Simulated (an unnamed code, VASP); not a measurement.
# TiO2 (Rutile): VASP beside the unnamed code, part 2 of 3

One calculation is typed for both programs; each brings its own data sets. How far apart do they land? The cell is taken from a series of runs on this material, whose earlier steps may have relaxed, scaled, displaced or heated it; both programs get it as it stands.

VASP 6.6.1 and the unnamed code.

So far: Starting point; VASP: zone-centre phonons, PBE.

### Step 2. VASP: zone-centre phonons, PBE (continued)

Level of this step: PBE, no spin polarisation; plane waves and PAW (O, Ti_sv) (VASP).

Parts of OUTCAR (step 2):

```text
ion  position               nearest neighbor table
   1  0.305  0.305  0.000-   6 1.95   6 1.95   5 1.99
   2  0.195  0.805  0.500-   5 1.95   5 1.95   6 1.99
   3  0.695  0.695  0.000-   6 1.95   6 1.95   5 1.99
   4  0.805  0.195  0.500-   5 1.95   5 1.95   6 1.99
   5  0.000  0.000  0.000-   2 1.95   4 1.95   2 1.95   4 1.95   3 1.99   1 1.99
   6  0.500  0.500  0.500-   1 1.95   3 1.95   1 1.95   3 1.95   2 1.99   4 1.99

  LATTYP: Found a simple tetragonal cell.
 ALAT       =     4.6242520446
 C/A-ratio  =     0.6397937127

 Subroutine GETGRP returns: Found 16 space group operations
 (whereof  8 operations were pure point group operations)

The static configuration has the point symmetry D_2h.
 The point group associated with its full space group is D_4h.

 Found    105 irreducible k-points:

   k-points           NKPTS =    105   k-points in BZ     NKDIM =    105   number of bands    NBANDS=     30

   dimension x,y,z NGX =    40 NGY =   40 NGZ =   24
   dimension x,y,z NGXF=    80 NGYF=   80 NGZF=   48

   ENCUT  =  600.0 eV  44.10 Ry    6.64 a.u.   9.24  9.24  5.91*2*pi/ulx,y,z

   NELECT =      48.0000    total number of electrons

 k-points in reciprocal lattice and weights: Automatic mesh
   0.00000000  0.00000000  0.00000000       0.001
   0.12500000  0.00000000  0.00000000       0.005
   0.25000000  0.00000000  0.00000000       0.005
   0.37500000  0.00000000  0.00000000       0.005
   0.50000000  0.00000000  0.00000000       0.003
   0.12500000  0.12500000  0.00000000       0.005
   0.25000000  0.12500000  0.00000000       0.010
   0.37500000  0.12500000  0.00000000       0.010
   0.50000000  0.12500000  0.00000000       0.005
[...]
2    -1.03256     6.27156     0.00000
    3     0.00000     0.00000     7.74029

 Eigenvectors and eigenvalues of the dynamical matrix
 ----------------------------------------------------

   1 f  =   23.489556 THz   147.589231 2PiTHz  783.527239 cm-1    97.144953 meV
             X         Y         Z           dx          dy          dz
      1.409069  1.409069  0.000000     0.353553    0.353553   -0.000000
      0.903057  3.721195  1.479284     0.353553   -0.353553    0.000000
      3.215183  3.215183  0.000000    -0.353553   -0.353553    0.000000
      3.721195  0.903057  1.479284    -0.353553    0.353553   -0.000000
      0.000000  0.000000  0.000000    -0.000000   -0.000000    0.000000
      2.312126  2.312126  1.479284     0.000000    0.000000    0.000000

   2 f  =   17.416414 THz   109.430557 2PiTHz  580.949042 cm-1    72.028469 meV
             X         Y         Z           dx          dy          dz
      1.409069  1.409069  0.000000     0.353553    0.353553    0.000000
      0.903057  3.721195  1.479284    -0.353553    0.353553   -0.000000
      3.215183  3.215183  0.000000    -0.353553   -0.353553   -0.000000
      3.721195  0.903057  1.479284     0.353553   -0.353553    0.000000
      0.000000  0.000000  0.000000    -0.000000   -0.000000    0.000000
      2.312126  2.312126  1.479284     0.000000   -0.000000    0.000000

   3 f  =   14.266115 THz    89.636643 2PiTHz  475.866369 cm-1    58.999884 meV
             X         Y         Z           dx          dy          dz
      1.409069  1.409069  0.000000     0.106462    0.348078    0.000000
      0.903057  3.721195  1.479284     0.042899   -0.334162   -0.000000
      3.215183  3.215183  0.000000     0.106462    0.348078   -0.000000
      3.721195  0.903057  1.479284     0.042899   -0.334162    0.000000
      0.000000  0.000000  0.000000    -0.040362    0.486266   -0.000000
      2.312126  2.312126  1.479284    -0.132471   -0.502368   -0.000000

   4 f  =   14.266115 THz    89.636643 2PiTHz  475.866369 cm-1    58.999884 meV
             X         Y         Z           dx          dy          dz
      1.409069  1.409069  0.000000     0.334162    0.042899   -0.000000
      0.903057  3.721195  1.479284    -0.348078    0.106462    0.000000
      3.215183  3.215183  0.000000     0.334162    0.042899    0.000000
      3.721195  0.903057  1.479284    -0.348078    0.106462   -0.000000
      0.000000  0.000000  0.000000     0.502368   -0.132471   -0.000000
      2.312126  2.312126  1.479284    -0.486266   -0.040362   -0.000000

   5 f  =   13.162086 THz    82.699824 2PiTHz  439.039923 cm-1    54.433988 meV
             X         Y         Z           dx          dy          dz
      1.409069  1.409069  0.000000    -0.000000   -0.000000    0.663974
      0.903057  3.721195  1.479284    -0.000000    0.000000    0.243185
      3.215183  3.215183  0.000000    -0.000000   -0.000000   -0.663974
      3.721195  0.903057  1.479284     0.000000    0.000000   -0.243185
      0.000000  0.000000  0.000000    -0.000000   -0.000000   -0.000000
      2.312126  2.312126  1.479284     0.000000    0.000000    0.000000

   6 f  =   13.162086 THz    82.699824 2PiTHz  439.039923 cm-1    54.433988 meV
             X         Y         Z           dx          dy          dz
      1.409069  1.409069  0.000000     0.000000   -0.000000   -0.243185
      0.903057  3.721195  1.479284     0.000000    0.000000    0.663974
      3.215183  3.215183  0.000000    -0.000000   -0.000000    0.243185
      3.721195  0.903057  1.479284     0.000000   -0.000000   -0.663974
      0.000000  0.000000  0.000000    -0.000000    0.000000    0.000000
      2.312126  2.312126  1.479284     0.000000   -0.000000    0.000000

   7 f  =   12.534498 THz    78.756576 2PiTHz  418.105861 cm-1    51.838497 meV
             X         Y         Z           dx          dy          dz
      1.409069  1.409069  0.000000    -0.353553    0.353553   -0.000000
      0.903057  3.721195  1.479284    -0.353553   -0.353553    0.000000
      3.215183  3.215183  0.000000     0.353553   -0.353553    0.000000
      3.721195  0.903057  1.479284     0.353553    0.353553   -0.000000
      0.000000  0.000000  0.000000    -0.000000    0.000000   -0.000000
      2.312126  2.312126  1.479284     0.000000    0.000000    0.000000

   8 f  =   11.028204 THz    69.292249 2PiTHz  367.861290 cm-1    45.608967 meV
             X         Y         Z           dx          dy          dz
      1.409069  1.409069  0.000000     0.000000    0.000000   -0.499957
      0.903057  3.721195  1.479284    -0.000000   -0.000000    0.499957
      3.215183  3.215183  0.000000     0.000000    0.000000   -0.499957
      3.721195  0.903057  1.479284    -0.000000   -0.000000    0.499957
      0.000000  0.000000  0.000000    -0.000000   -0.000000   -0.009251
      2.312126  2.312126  1.479284     0.000000    0.000000    0.009251

   9 f  =   10.874913 THz    68.329094 2PiTHz  362.748055 cm-1    44.975007 meV
             X         Y         Z           dx          dy          dz
      1.409069  1.409069  0.000000     0.107115    0.284369    0.000000
      0.903057  3.721195  1.479284    -0.239615   -0.356100   -0.000000
      3.215183  3.215183  0.000000     0.107115    0.284369    0.000000
      3.721195  0.903057  1.479284    -0.239615   -0.356100   -0.000000
      0.000000  0.000000  0.000000    -0.144564   -0.367084    0.000000
      2.312126  2.312126  1.479284     0.297804    0.450044   -0.000000

  10 f  =   10.874913 THz    68.329094 2PiTHz  362.748055 cm-1    44.975007 meV
             X         Y         Z           dx          dy          dz
      1.409069  1.409069  0.000000     0.356100   -0.239615    0.000000
      0.903057  3.721195  1.479284    -0.284369    0.107115   -0.000000
      3.215183  3.215183  0.000000     0.356100   -0.239615   -0.000000
      3.721195  0.903057  1.479284    -0.284369    0.107115    0.000000
      0.000000  0.000000  0.000000    -0.450044    0.297804   -0.000000
      2.312126  2.312126  1.479284     0.367084   -0.144564    0.000000

  11 f  =    4.197220 THz    26.371912 2PiTHz  140.004195 cm-1    17.358300 meV
             X         Y         Z           dx          dy          dz
      1.409069  1.409069  0.000000     0.353553   -0.353553   -0.000000
      0.903057  3.721195  1.479284    -0.353553   -0.353553   -0.000000
      3.215183  3.215183  0.000000    -0.353553    0.353553   -0.000000
      3.721195  0.903057  1.479284     0.353553    0.353553    0.000000
      0.000000  0.000000  0.000000    -0.000000   -0.000000    0.000000
      2.312126  2.312126  1.479284    -0.000000   -0.000000    0.000000

  12 f  =    1.810329 THz    11.374630 2PiTHz   60.386062 cm-1     7.486914 meV
             X         Y         Z           dx          dy          dz
      1.409069  1.409069  0.000000    -0.331538   -0.178191   -0.000000
      0.903057  3.721195  1.479284    -0.327189   -0.169964   -0.000000
      3.215183  3.215183  0.000000    -0.331538   -0.178191   -0.000000
      3.721195  0.903057  1.479284    -0.327189   -0.169964    0.000000
      0.000000  0.000000  0.000000     0.470678    0.372448    0.000000
      2.312126  2.312126  1.479284     0.289262    0.029202   -0.000000

  13 f  =    1.810329 THz    11.374630 2PiTHz   60.386062 cm-1     7.486914 meV
             X         Y         Z           dx          dy          dz
      1.409069  1.409069  0.000000    -0.169964    0.327189    0.000000
      0.903057  3.721195  1.479284    -0.178191    0.331538    0.000000
      3.215183  3.215183  0.000000    -0.169964    0.327189    0.000000
      3.721195  0.903057  1.479284    -0.178191    0.331538    0.000000
      0.000000  0.000000  0.000000     0.029202   -0.289262    0.000000
      2.312126  2.312126  1.479284     0.372448   -0.470678   -0.000000
    [... 43 further lines ...]
      0.000000  0.000000  0.000000    -0.000000    0.000000   -0.442542
      2.312126  2.312126  1.479284    -0.000000    0.000000   -0.442542

 MACROSCOPIC STATIC DIELECTRIC TENSOR IONIC CONTRIBUTION
 ------------------------------------------------------
         869.141971    -0.000000    -0.000000
          -0.000000   869.141971     0.000000
          -0.000000     0.000000     0.000000
 ------------------------------------------------------

 ELASTIC MODULI CONTR FROM IONIC RELAXATION (kBar)
 Direction    XX          YY          ZZ          XY          YZ          ZX
 --------------------------------------------------------------------------------
 XX        -357.5888    125.8084   -135.7282      0.0000     -0.0000     -0.0000
 YY         125.8084   -357.5888   -135.7282     -0.0000      0.0000      0.0000
 ZZ        -135.7282   -135.7282   -158.9622      0.0000     -0.0000     -0.0000
 XY           0.0000     -0.0000     -0.0000     -3.4283      0.0000      0.0000
 YZ          -0.0000      0.0000     -0.0000      0.0000   -280.5789     -0.0000
 ZX          -0.0000      0.0000     -0.0000      0.0000     -0.0000   -186.1375
 --------------------------------------------------------------------------------

 PIEZOELECTRIC TENSOR IONIC CONTR  for field in x, y, z        (C/m^2)
          XX          YY          ZZ          XY          YZ          ZX
  --------------------------------------------------------------------------------
  x    -0.00000    -0.00000    -0.00000     0.00000    -0.00000    -0.00000
  y    -0.00000    -0.00000    -0.00000    -0.00000    -0.00000     0.00000
  z    -0.00000     0.00000     0.00000    -0.00000    -0.00000     0.00000
```

[end of part 2 of 3]

[Lines on the potential files, build, host, timing and source positions are cut from VASP's logs without a mark.]

[Logs are printed without paths, hosts, clocks, repeated set-up lines and the standing remarks that a program may print on its own settings, such as how far it seeks lower states.]

[Hosts, paths, dates, database ids (printed as entryN), source tags and the programs' standing remarks are cut or masked in the printed files.]

[VASP runs that did not converge can be left out without a line of their own.]
